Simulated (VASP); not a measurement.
# TiAgSe2 (R3m) in VASP: single point with LDA

Aim: the single point of TiAgSe2 with LDA.

Everything below comes from runs of VASP 6.6.1. Logs are shortened: lines on timing, memory, paths and dates and some standing lists are left out, and cuts for length are marked.

## Step 1: The crystal as given

Symmetry: R3m, No. 160, trigonal system. The conventional cell has a = 3.692 Å, b = 3.692 Å, c = 22.124 Å, α = 90.00°, β = 90.00°, γ = 120.00°. Ti (site symmetry 3m) has 6 Se at 2.60 to 2.63 Å as nearest neighbours. Ag (site symmetry 3m) is surrounded by 4 Se at 2.55 to 2.78 Å. Se (site symmetry 3m) has 1 Ag at 2.55 Å and 3 Ti at 2.60 Å as nearest neighbours. Se (site symmetry 3m) is surrounded by 3 Ti at 2.63 Å and 3 Ag at 2.78 Å.

The cell comes from a database or a generator and needn't be the stable form of this composition.

## Step 2: Single point, LDA

File INCAR:

```
SYSTEM = TiAgSe2
ALGO     = Normal         ! electronic algorithm
EDIFF    = 1E-7           ! SCF threshold, eV
ENCUT    = 520            ! plane-wave cutoff, eV
GGA      = CA             ! functional
ISIF     = 2              ! what is computed and relaxed
ISMEAR   = 1              ! smearing method
LASPH    = .True.         ! aspherical terms in the spheres
LCHARG   = .True.         ! write CHGCAR
LELF     = .True.         ! ELF
LREAL    = .False.        ! projectors in reciprocal space
LVHAR    = .True.       
LWAVE    = .False.        ! write WAVECAR
NBANDS   = 26             ! bands
NELM     = 100            ! most SCF steps
PREC     = Accurate       ! precision mode
SIGMA    = 0.1            ! smearing width, eV
```

File KPOINTS:

```
k-points
0
Gamma
  7 7 7
  0 0 0
```

File POSCAR:

```
TiAgSe2
1.0
    1.8458510000      1.0657020000      7.3747890000
   -1.8458510000      1.0657020000      7.3747890000
    0.0000000000     -2.1314050000      7.3747890000
Ti Ag Se
1 1 2
Direct
    0.0003620000      0.0003620000      0.0003620000
    0.1511160000      0.1511160000      0.1511160000
    0.2663950000      0.2663950000      0.2663950000
    0.7368270000      0.7368270000      0.7368270000
```

Potentials or basis: VASP PAW LDA potentials, release 64 (Ti_sv, Ag, Se).

On the command line:

```console
cat potpaw_LDA.64/Ti_sv/POTCAR potpaw_LDA.64/Ag/POTCAR potpaw_LDA.64/Se/POTCAR > POTCAR
mpirun -np 1 vasp_std > vasp.out
```

OUTCAR:

```text
SYSTEM = TiAgSe2
   EDIFF = 1E-7
   ENCUT = 520
   GGA = CA
   ISIF = 2
   ISMEAR = 1
   LASPH = .True.
   LREAL = .False.
   NELM = 100
   PREC = Accurate

 ion  position               nearest neighbor table
   1  0.000  0.000  0.000-   3 2.60   3 2.60   3 2.60   4 2.63   4 2.63   4 2.63
   2  0.151  0.151  0.151-   3 2.55   4 2.78   4 2.78   4 2.78
   3  0.266  0.266  0.266-   2 2.55   1 2.60   1 2.60   1 2.60
   4  0.737  0.737  0.737-   1 2.63   1 2.63   1 2.63   2 2.78   2 2.78   2 2.78

  LATTYP: Found a trigonal (rhomboedric) cell.
 ALAT       =     7.6766138018
 COS(alpha) =     0.8843664409

  Lattice vectors:

 A1 = (   1.8458510000,   1.0657020000,   7.3747890000)
 A2 = (  -1.8458510000,   1.0657020000,   7.3747890000)
 A3 = (   0.0000000000,  -2.1314050000,   7.3747890000)

Analysis of symmetry for initial positions (statically):
=====================================================================
 Subroutine PRICEL returns:
 Original cell was already a primitive cell.

 Routine SETGRP: Setting up the symmetry group for a
 trigonal (rhombohedral) supercell.

 Subroutine GETGRP returns: Found  6 space group operations
 (whereof  6 operations were pure point group operations)
 out of a pool of 12 trial point group operations.

The static configuration has the point symmetry C_3v.

Analysis of symmetry for dynamics (positions and initial velocities):
=====================================================================
 Subroutine PRICEL returns:
 Original cell was already a primitive cell.

 Routine SETGRP: Setting up the symmetry group for a
 trigonal (rhombohedral) supercell.

 Subroutine GETGRP returns: Found  6 space group operations
 (whereof  6 operations were pure point group operations)
 out of a pool of 12 trial point group operations.

The dynamic configuration has the point symmetry C_3v.

 Subroutine INISYM returns: Found  6 space group operations
 (whereof  6 operations are pure point group operations),
 and found     1 'primitive' translations

----------------------------------------------------------------------------------------

                                     Primitive cell

  volume of cell :      87.0429

  direct lattice vectors                    reciprocal lattice vectors
     1.845851000  1.065702000  7.374789000     0.270877769  0.156391388  0.045199040
    -1.845851000  1.065702000  7.374789000    -0.270877769  0.156391388  0.045199040
     0.000000000 -2.131405000  7.374789000     0.000000000 -0.312782775  0.045199019

  length of vectors
     7.676613802  7.676613802  7.676613841     0.316031620  0.316031620  0.316031669

  position of ions in fractional coordinates (direct lattice)
     0.000362000  0.000362000  0.000362000
     0.151116000  0.151116000  0.151116000
     0.266395000  0.266395000  0.266395000
     0.736827000  0.736827000  0.736827000

  ion indices of the primitive-cell ions
   primitive index   ion index
                 1           1
                 2           2
                 3           3
                 4           4

----------------------------------------------------------------------------------------

 KPOINTS: k-points

Automatic generation of k-mesh.
 Grid dimensions read from file:
 generate k-points for:    7    7    7

 Generating k-lattice:

  Cartesian coordinates                     Fractional coordinates (reciprocal lattice)
     0.038696824  0.022341627  0.006457006     0.142857143 -0.000000000  0.000000000
    -0.038696824  0.022341627  0.006457006    -0.000000000  0.142857143  0.000000000
     0.000000000 -0.044683254  0.006457003    -0.000000000 -0.000000000  0.142857143

  Length of vectors
     0.045147374  0.045147374  0.045147381

  Shift w.r.t. Gamma in fractional coordinates (k-lattice)
     0.000000000  0.000000000  0.000000000

 Subroutine IBZKPT returns following result:
 ===========================================

 Found     44 irreducible k-points:

 Following reciprocal coordinates:
            Coordinates               Weight
  0.000000  0.000000  0.000000      1.000000
  0.142857 -0.000000  0.000000      6.000000
  0.285714 -0.000000  0.000000      6.000000
  0.428571 -0.000000  0.000000      6.000000
  0.142857  0.142857  0.000000      6.000000
  0.285714  0.142857  0.000000     12.000000
[... 16 lines left out ...]
  0.285714  0.285714  0.142857      6.000000
  0.428571  0.285714  0.142857     12.000000
 [... further k-points ...]
   k-points           NKPTS =     44   k-points in BZ     NKDIM =     44   number of bands    NBANDS=     26
   number of dos      NEDOS =    301   number of ions     NIONS =      4
   total plane-waves  NPLWV = 216000
   dimension x,y,z NGX =    60 NGY =   60 NGZ =   60
   dimension x,y,z NGXF=   120 NGYF=  120 NGZF=  120
   ions per type =               1   1   2
   NGX,Y,Z   is equivalent  to a cutoff of  12.99, 12.99, 12.99 a.u.
   NGXF,Y,Z  is equivalent  to a cutoff of  25.99, 25.99, 25.99 a.u.
 SYSTEM =  TiAgSe2
   PREC   = accura    normal or accurate (medium, high low for compatibility)
   ISTART =      0    job   : 0-new  1-cont  2-samecut
   ICHARG =      2    charge: 1-file 2-atom 10-const
   ISPIN  =      1    spin polarized calculation?
   LNONCOLLINEAR =      F non collinear calculations
   LSORBIT =      F    spin-orbit coupling
   LASPH  =      T    aspherical Exc in radial PAW
   ENCUT  =  520.0 eV  38.22 Ry    6.18 a.u.  14.27 14.27 14.27*2*pi/ulx,y,z
   NELM   =    100;   NELMIN=  2; NELMDL= -5     # of ELM steps
   EDIFF  = 0.1E-06   stopping-criterion for ELM
   LREAL  =      F    real-space projection
   EDIFFG = 0.1E-05   stopping-criterion for IOM
   NSW    =      0    number of steps for IOM
   IBRION =     -1    ionic relax: 0-MD 1-quasi-New 2-CG
   NFREE  =      0    steps in history (QN), initial steepest desc. (CG)
   ISIF   =      2    stress and relaxation
   ISYM   =      2    0-nonsym 1-usesym 2-fastsym
   POTIM  = 0.5000    time-step for ionic-motion
   TEBEG  =    0.0;   TEEND  =   0.0 temperature during run
   PSTRESS=    0.0 pullay stress
   NELECT =      35.0000    total number of electrons
   NUPDOWN=      -1.0000    fix difference up-down
   EMIN   =  10.00;   EMAX   =-10.00  energy-range for DOS
   EFERMI =   0.00;   METHOD = LEGACY
   ISMEAR =     1;   SIGMA  =   0.10  broadening in eV -4-tet -1-fermi 0-gaus
   EFERMI_NEDOS =   21; number of points for ismear=-14 and -15
   IALGO  =     38    algorithm
   IMIX   =      4    mixing-type and parameters
     AMIX     =   0.40;   BMIX     =  1.00
     AMIX_MAG =   1.60;   BMIX_MAG =  1.00
  volume/ion in A,a.u.               =      21.76       146.85
  Fermi-wavevector in a.u.,A,eV,Ry     =   1.208332  2.283417 19.865416  1.460067
  Thomas-Fermi vector in A             =   2.343943
   LORBIT       =      0    0 simple, 1 ext, 2 COOP (PROOUT), +10 PAW based schemes
   GGA     = CA    functional components
   LHFCALC =     F    Hartree Fock is set to
   AEXX    =    0.0000 exact exchange contribution
   IVDW    =     0    specifies the selected vdW correction
   LEPSILON=     F    determine dielectric tensor
   LRPA    =     F    only Hartree local field effects (RPA)
 non-spin polarized calculation
 Methfessel and Paxton  Order N= 1 SIGMA  =   0.10
  energy-cutoff  :      520.00
  volume of cell :       87.04
 maximum number of plane-waves:      2356
 NGX is ok and might be reduce to    60
   NGX = 29   NGY = 29   NGZ = 29

 number of electron      34.9999998 magnetization

 Free energy of the ion-electron system (eV)
  ---------------------------------------------------
  ext. energy  EPLUGINS =         0.00000000
  ---------------------------------------------------
  free energy    TOTEN  =       -23.35948327 eV

  energy without entropy =      -23.35945151  energy(sigma->0) =      -23.35947268

 E-fermi :   5.4632     XC(G=0): -10.4530

 val. band max:        5.4514328334   @ k =   0.1429   0.1429   0.0000
 cond. band min:       5.4862251372   @ k =   0.1429   0.1429   0.1429
 fundamental gap:      0.0347923038
 Fermi energy:         5.4631816456

 k-point     1 :       0.0000    0.0000    0.0000
  band No.  band energies     occupation
      1     -51.6723      2.00000
      2     -28.3179      2.00000
      3     -28.3179      2.00000
      4     -28.2494      2.00000
      5      -8.9341      2.00000
      6      -7.9328      2.00000
[... 18 lines left out ...]
     25      12.2082      0.00000
     26      13.1681      0.00000

 k-point     2 :       0.1429   -0.0000    0.0000
  band No.  band energies     occupation
      1     -51.6714      2.00000
      2     -28.3291      2.00000
      3     -28.3205      2.00000
      4     -28.2471      2.00000
      5      -8.7654      2.00000
      6      -7.8637      2.00000
[... 18 lines left out ...]
     25      12.3552      0.00000
     26      12.7978      0.00000

 k-point     3 :       0.2857   -0.0000    0.0000
  band No.  band energies     occupation
      1     -51.6695      2.00000
      2     -28.3540      2.00000
      3     -28.3262      2.00000
      4     -28.2418      2.00000
      5      -8.3454      2.00000
      6      -7.6968      2.00000
[... 18 lines left out ...]
     25      11.1789      0.00000
     26      12.3251      0.00000

 k-point     4 :       0.4286   -0.0000    0.0000
  band No.  band energies     occupation
      1     -51.6680      2.00000
      2     -28.3739      2.00000
      3     -28.3307      2.00000
      4     -28.2376      2.00000
      5      -7.9561      2.00000
      6      -7.5451      2.00000
[... 18 lines left out ...]
     25      10.5246      0.00000
     26      11.1333      0.00000
[... 496 lines left out ...]
      1     -51.6696      2.00000
      2     -28.3540      2.00000
      3     -28.3262      2.00000
      4     -28.2418      2.00000
      5      -8.3478      2.00000
      6      -7.6933      2.00000
[... 18 lines left out ...]
     25      11.0661      0.00000
     26      12.7056      0.00000

 k-point    23 :       0.2857    0.2857    0.1429
  band No.  band energies     occupation
      1     -51.6714      2.00000
      2     -28.3291      2.00000
      3     -28.3205      2.00000
      4     -28.2471      2.00000
      5      -8.7301      2.00000
      6      -7.9158      2.00000
[... 18 lines left out ...]
     25      11.9695      0.00000
     26      12.4647      0.00000

 k-point    24 :       0.4286    0.2857    0.1429
  band No.  band energies     occupation
      1     -51.6701      2.00000
      2     -28.3455      2.00000
      3     -28.3262      2.00000
      4     -28.2433      2.00000
      5      -8.4330      2.00000
      6      -7.7931      2.00000
[... 18 lines left out ...]
     25      11.8245      0.00000
     26      12.4048      0.00000

 [... further k-points ...]

------------------------ aborting loop because EDIFF is reached ----------------------------------------

  FORCE on cell =-STRESS in cart. coord.  units (eV):
  Direction    XX          YY          ZZ          XY          YZ          ZX
  --------------------------------------------------------------------------------------
  -------------------------------------------------------------------------------------
  Total       -3.8277624     -3.8277607     -4.2316656      0.0000000      0.0000002     -0.0000000
  in kB      -70.4566749    -70.4566434    -77.8912227      0.0000000      0.0000035     -0.0000000
  external PRESSURE =     -72.9348470 kB  Pullay stress =       0.0000000 kB

 VOLUME and BASIS-vectors are now :
 -----------------------------------------------------------------------------
  energy-cutoff  :      520.00
  volume of cell :       87.04
      direct lattice vectors                 reciprocal lattice vectors
     1.845851000  1.065702000  7.374789000     0.270877769  0.156391388  0.045199040
    -1.845851000  1.065702000  7.374789000    -0.270877769  0.156391388  0.045199040
     0.000000000 -2.131405000  7.374789000     0.000000000 -0.312782775  0.045199019

 POSITION                                       TOTAL-FORCE (eV/Angst)
 -----------------------------------------------------------------------------------
      0.00000     -0.00000      0.00801         0.000000     -0.000000      0.097496
      0.00000     -0.00000      3.34335         0.000000      0.000000     -0.140134
      0.00000     -0.00000      5.89382         0.000000     -0.000000      0.044606
      0.00000     -0.00000     16.30183         0.000000      0.000000     -0.001968
 -----------------------------------------------------------------------------------
    total drift:                                0.000000      0.000004     -0.000126

  FREE ENERGIE OF THE ION-ELECTRON SYSTEM (eV)
  ---------------------------------------------------
  free  energy   TOTEN  =       -23.3594832660 eV

  energy  without entropy=      -23.3594515112  energy(sigma->0) =      -23.35947268
```

Run time: 3 min. Hardware: 1 thread of Intel Xeon 6975P-C (Granite Rapids), shared host; peak memory 0.43 GiB.

Results:

* Free energy: -23.3595 eV
* Pressure: -7.3 GPa
* Largest force: 0.140 eV/Å
* Band gap on the k mesh: none (metal or under the smearing width)

Forces in eV/Å, atoms in the order of the input:
```
Ti   0.000  0.000  0.097
Ag   0.000  0.000 -0.140
Se   0.000  0.000  0.045
Se   0.000  0.000 -0.002
```

Stress tensor (GPa, compression positive):
```
-7.05  0.00  0.00
 0.00 -7.05  0.00
 0.00  0.00 -7.79
```
